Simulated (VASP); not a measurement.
A run of VASP 6.6.1 is set up as follows.

Contents of INCAR:

```
SYSTEM = YSn3
PREC = Accurate
ENCUT = 520
EDIFF = 1E-6
ISMEAR = 0
SIGMA = 0.1
LREAL = .FALSE.
LASPH = .TRUE.
NELM = 100
ALGO = Fast
ISIF = 2
LWAVE = .FALSE.
LCHARG = .FALSE.
GGA = PS
NBANDS = 34
```

Contents of KPOINTS:

```
Automatic mesh
0
G
  10 10 10
  0 0 0
```

Contents of POSCAR:

```
YSn3
1.0
    4.0838916377      0.0000000000      0.0000000000
    0.0000000000      4.0838916377      0.0000000000
    0.0000000000      0.0000000000      4.0838916377
Y Sn
1 3
Direct
    0.0000000000      0.0000000000      0.0000000000
    0.0000000000      0.5000000000      0.5000000000
    0.5000000000      0.0000000000      0.5000000000
    0.5000000000      0.5000000000      0.0000000000
```

Potentials or basis: VASP PAW PBE potentials, release 64 (Y_sv, Sn_d).

Launch:

```console
$ cat potpaw_PBE.64/Y_sv/POTCAR potpaw_PBE.64/Sn_d/POTCAR > POTCAR
$ mpirun -np 1 vasp_std > vasp.out
```

**Question.** What does it give for the pressure?

**Answer.** 60.0 GPa.

**Question.** Estimate the band gap on the k mesh.

**Answer.** Zero (an odd number of electrons rules out a gap without spin polarisation).

Caveat: the cell stands under pressure; the PAW data sets were made with another functional, which shifts forces and pressure a little; spin-orbit coupling is left out, which moves the levels of the heavy elements.

The PBEsol single point behind this (4 atoms in its input) took 4.9 min on one MPI rank of virtual AMD Turin. The host was shared, so the time is rough.
